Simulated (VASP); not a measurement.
# LuSi2 (Cmmm) in VASP: notebook, part 2 of 2

VASP 6.6.1.

## (3) Electric field gradients, PBEsol (shortest bond scaled by 0.7)

INCAR reads:

```
ALGO = Normal
EDIFF = 1E-8
ENCUT = 520
GGA = PS
ISIF = 2
ISMEAR = -1
LASPH = True
LCHARG = False
LEFG = True
LREAL = False
LWAVE = False
NBANDS = 24
NELM = 60
PREC = Accurate
SIGMA = 0.05
```

KPOINTS reads:

```
k-points
0
Gamma
  9 9 8
```

POSCAR reads:

```
LuSi2
1.0
    4.0893360604      0.0000000000      0.0000000000
   -2.0446680302      3.5414689129      0.0000000000
    0.0000000000      0.0000000000      3.7962180000
Lu Si
1 2
Direct
    0.0000000000      0.0000000000      0.0000000000
    0.2333333333      0.6166666667      0.5000000000
    0.7666666667      0.3833333333      0.5000000000
```

Potentials or basis: VASP PAW PBE potentials, release 64 (Lu, Si).

Started as:

```sh
$ cat potpaw_PBE.64/Lu/POTCAR potpaw_PBE.64/Si/POTCAR > POTCAR
$ mpirun -np 1 vasp_std > vasp.out
```

OUTCAR:

```text
EDIFF = 1E-8
   ENCUT = 520
   GGA = PS
   ISIF = 2
   ISMEAR = -1
   LASPH = True
   LREAL = False
   NELM = 60
   PREC = Accurate

 ion  position               nearest neighbor table
   1  0.000  0.000  0.000-   2 2.91   3 2.91   2 2.91   3 2.91   2 2.91   2 2.91   3 2.91   3 2.91
                             3 3.31   3 3.31   2 3.31   2 3.31
   2  0.233  0.617  0.500-   3 1.65   3 2.78   3 2.78   1 2.91   1 2.91   1 2.91   1 2.91   1 3.31
                             1 3.31
   3  0.767  0.383  0.500-   2 1.65   2 2.78   2 2.78   1 2.91   1 2.91   1 2.91   1 2.91   1 3.31
                             1 3.31

  LATTYP: Found a hexagonal cell.
 ALAT       =     4.0893360604
 C/A-ratio  =     0.9283213568

  Lattice vectors:

 A1 = (   4.0893360604,   0.0000000000,   0.0000000000)
 A2 = (  -2.0446680302,   3.5414689129,   0.0000000000)
 A3 = (   0.0000000000,   0.0000000000,   3.7962180000)

Analysis of symmetry for initial positions (statically):
=====================================================================
 Subroutine PRICEL returns:
 Original cell was already a primitive cell.

 Routine SETGRP: Setting up the symmetry group for a
 hexagonal supercell.

 Subroutine GETGRP returns: Found  8 space group operations
 (whereof  8 operations were pure point group operations)
 out of a pool of 24 trial point group operations.

The static configuration has the point symmetry D_2h.

Analysis of symmetry for dynamics (positions and initial velocities):
=====================================================================
 Subroutine PRICEL returns:
 Original cell was already a primitive cell.

 Routine SETGRP: Setting up the symmetry group for a
 hexagonal supercell.

 Subroutine GETGRP returns: Found  8 space group operations
 (whereof  8 operations were pure point group operations)
 out of a pool of 24 trial point group operations.

The dynamic configuration has the point symmetry D_2h.

 Subroutine INISYM returns: Found  8 space group operations
 (whereof  8 operations are pure point group operations),
 and found     1 'primitive' translations

----------------------------------------------------------------------------------------

                                     Primitive cell

  volume of cell :      54.9778

  direct lattice vectors                    reciprocal lattice vectors
     4.089336060  0.000000000  0.000000000     0.244538474  0.141184354  0.000000000
    -2.044668030  3.541468913  0.000000000     0.000000000  0.282368708  0.000000000
     0.000000000  0.000000000  3.796218000     0.000000000  0.000000000  0.263420067

  length of vectors
     4.089336060  4.089336060  3.796218000     0.282368708  0.282368708  0.263420067

  position of ions in fractional coordinates (direct lattice)
     0.000000000  0.000000000  0.000000000
     0.233333333  0.616666667  0.500000000
     0.766666667  0.383333333  0.500000000

  ion indices of the primitive-cell ions
   primitive index   ion index
                 1           1
                 2           2
                 3           3

[... 78 lines left out ...]
   ISYM   =      2    0-nonsym 1-usesym 2-fastsym
   POTIM  = 0.5000    time-step for ionic-motion
   TEBEG  =    0.0;   TEEND  =   0.0 temperature during run
   PSTRESS=    0.0 pullay stress
   NELECT =      33.0000    total number of electrons
   NUPDOWN=      -1.0000    fix difference up-down
   EMIN   =  10.00;   EMAX   =-10.00  energy-range for DOS
   EFERMI =   0.00;   METHOD = LEGACY
   ISMEAR =    -1;   SIGMA  =   0.05  broadening in eV -4-tet -1-fermi 0-gaus
   EFERMI_NEDOS =   21; number of points for ismear=-14 and -15
   IALGO  =     38    algorithm
   IMIX   =      4    mixing-type and parameters
     AMIX     =   0.40;   BMIX     =  1.00
     AMIX_MAG =   1.60;   BMIX_MAG =  1.00
  volume/ion in A,a.u.               =      18.33       123.67
  Fermi-wavevector in a.u.,A,eV,Ry     =   1.380968  2.609652 25.947306  1.907073
  Thomas-Fermi vector in A             =   2.505796
   LORBIT       =      0    0 simple, 1 ext, 2 COOP (PROOUT), +10 PAW based schemes
   GGA     = PS    functional components
   LHFCALC =     F    Hartree Fock is set to
   AEXX    =    0.0000 exact exchange contribution
   IVDW    =     0    specifies the selected vdW correction
   LEPSILON=     F    determine dielectric tensor
   LRPA    =     F    only Hartree local field effects (RPA)
 non-spin polarized calculation
  energy-cutoff  :      520.00
  volume of cell :       54.98
 maximum number of plane-waves:      1506
   NGX = 15   NGY = 15   NGZ = 15

 number of electron      33.0000003 magnetization

 Free energy of the ion-electron system (eV)
  ---------------------------------------------------
  ext. energy  EPLUGINS =         0.00000000
  ---------------------------------------------------
  free energy    TOTEN  =       -12.44182022 eV

  energy without entropy =      -12.43359556  energy(sigma->0) =      -12.43770789

 E-fermi :   6.5866     XC(G=0): -11.1485

 val. band max:        6.5691866283   @ k =  -0.1111   0.3333   0.2500
 cond. band min:       6.6122823790   @ k =  -0.2222   0.4444   0.5000
 fundamental gap:      0.0430957508
 Fermi energy:         6.5865971806

 k-point     1 :       0.0000    0.0000    0.0000
  band No.  band energies     occupation
      1     -50.0154      2.00000
      2     -20.6961      2.00000
      3     -20.6877      2.00000
      4     -20.6478      2.00000
      5      -6.2711      2.00000
      6       1.1407      2.00000
[... 637 lines left out ...]
     23      12.4479      0.00000
     24      13.1441      0.00000

 [... further k-points ...]
[... 5 lines left out ...]
  --------------------------------------------------------------------------------------
  -------------------------------------------------------------------------------------
  Total       25.5447736      7.1606990     -1.1338615     15.9210756      0.0000000      0.0000000
  in kB      744.4323884    208.6789396    -33.0432847    463.9760968      0.0000000      0.0000000
  external PRESSURE =     306.6893478 kB  Pullay stress =       0.0000000 kB

 VOLUME and BASIS-vectors are now :
 -----------------------------------------------------------------------------
  energy-cutoff  :      520.00
  volume of cell :       54.98
      direct lattice vectors                 reciprocal lattice vectors
     4.089336060  0.000000000  0.000000000     0.244538474  0.141184354  0.000000000
    -2.044668030  3.541468913  0.000000000     0.000000000  0.282368708  0.000000000
     0.000000000  0.000000000  3.796218000     0.000000000  0.000000000  0.263420067

 POSITION                                       TOTAL-FORCE (eV/Angst)
 -----------------------------------------------------------------------------------
      0.00000      0.00000      0.00000         0.000000      0.000000      0.000000
     -0.30670      2.18391      1.89811        21.459106     12.389420      0.000000
      2.35137      1.35756      1.89811       -21.459106    -12.389420     -0.000000
 -----------------------------------------------------------------------------------
    total drift:                                0.000000      0.000000      0.000000

  FREE ENERGIE OF THE ION-ELECTRON SYSTEM (eV)
  ---------------------------------------------------
  free  energy   TOTEN  =       -12.4418202154 eV

  energy  without entropy=      -12.4335955562  energy(sigma->0) =      -12.43770789

 Electric field gradients (V/A^2)
---------------------------------------------------------------------
 ion       V_xx      V_yy      V_zz      V_xy      V_xz      V_yz
---------------------------------------------------------------------
   1      52.710   -14.793   -37.917    58.461    -0.000     0.000
   2     -31.177    12.961    18.215   -38.224    -0.000     0.000
   3     -31.177    12.961    18.215   -38.224    -0.000     0.000
---------------------------------------------------------------------

 Electric field gradients after diagonalization (V/A^2)
 (convention: |V_zz| > |V_xx| > |V_yy|)
----------------------------------------------------------------------
 ion       V_xx      V_yy      V_zz     asymmetry (V_yy - V_xx)/ V_zz
----------------------------------------------------------------------
   1     -48.546   -37.917    86.464       0.123
   2      35.030    18.215   -53.245       0.316
   3      35.030    18.215   -53.245       0.316
----------------------------------------------------------------------

           NMR quadrupolar parameters

 Cq : quadrupolar parameter    Cq=e*Q*V_zz/h
 eta: asymmetry parameters     (V_yy - V_xx)/ V_zz
 Q  : nuclear electric quadrupole moment in mb (millibarn)
----------------------------------------------------------------------
 ion       Cq(MHz)       eta       Q (mb)
----------------------------------------------------------------------
   1       0.209       0.123       1.000
   2      -0.129       0.316       1.000
   3      -0.129       0.316       1.000
----------------------------------------------------------------------
```

stdout:

```text
POSCAR found type information on POSCAR LuSi
 POSCAR found :  2 types and       3 ions
 scaLAPACK will be used
 -----------------------------------------------------------------------------
|                                                                             |
|                                                                             |
|     You enforced a specific xc type in the INCAR file but a different       |
|     I HOPE YOU KNOW WHAT YOU ARE DOING!                                     |
|                                                                             |
 -----------------------------------------------------------------------------

 LDA part: xc-table for (Slater+PW92), standard interpolation
 POSCAR, INCAR and KPOINTS ok, starting setup
 FFT: planning ... GRIDC
 FFT: planning ... GRID_SOFT
 FFT: planning ... GRID
 WAVECAR not read
 entering main loop
ion   1

ion   2

ion   3
```

Run time: 91 s. Hardware: 1 thread of Intel Xeon 6975P-C (Granite Rapids), shared host; peak memory 0.29 GiB.

What came out:

```yaml
Free_energy: -12.4418 eV
Pressure: 30.7 GPa
Largest_force: 24.779 eV/Å
Band_gap_on_the_k_mesh: zero (an odd number of electrons rules out a gap without spin polarisation)
Largest_electric_field_gradient_by_atom: Lu +86.5; Si -53.2 V/Å²
```

Forces in eV/Å, atoms in the order of the input:
```
Lu    0.000   0.000   0.000
Si   21.459  12.389   0.000
Si  -21.459 -12.389   0.000
```

Stress tensor (GPa, compression positive):
```
74.44 46.40  0.00
46.40 20.87  0.00
 0.00  0.00 -3.30
```

Electric field gradients, principal values (V/Å²):
```
atom    least   middle  greatest (by size)
1 Lu  -37.917  -48.546              86.464
2 Si   18.215   35.030             -53.245
3 Si   18.215   35.030             -53.245
```

Caveat: the cell differs from its parent crystal (shortest bond scaled by 0.7); the stress differs along the axes, from -3 to 74 GPa; without QUAD_EFG the Cq values of the log hold for a quadrupole moment of 1 mb, not for the nuclei; the PAW data sets were made with another functional, which shifts forces and pressure a little; spin-orbit coupling is left out, which moves the levels of the heavy elements; an odd number of electrons without spin polarisation forces a metal; a magnetic or distorted state may lie lower.

The gap in the log of VASP goes by the Fermi energy; the results here count the filled bands.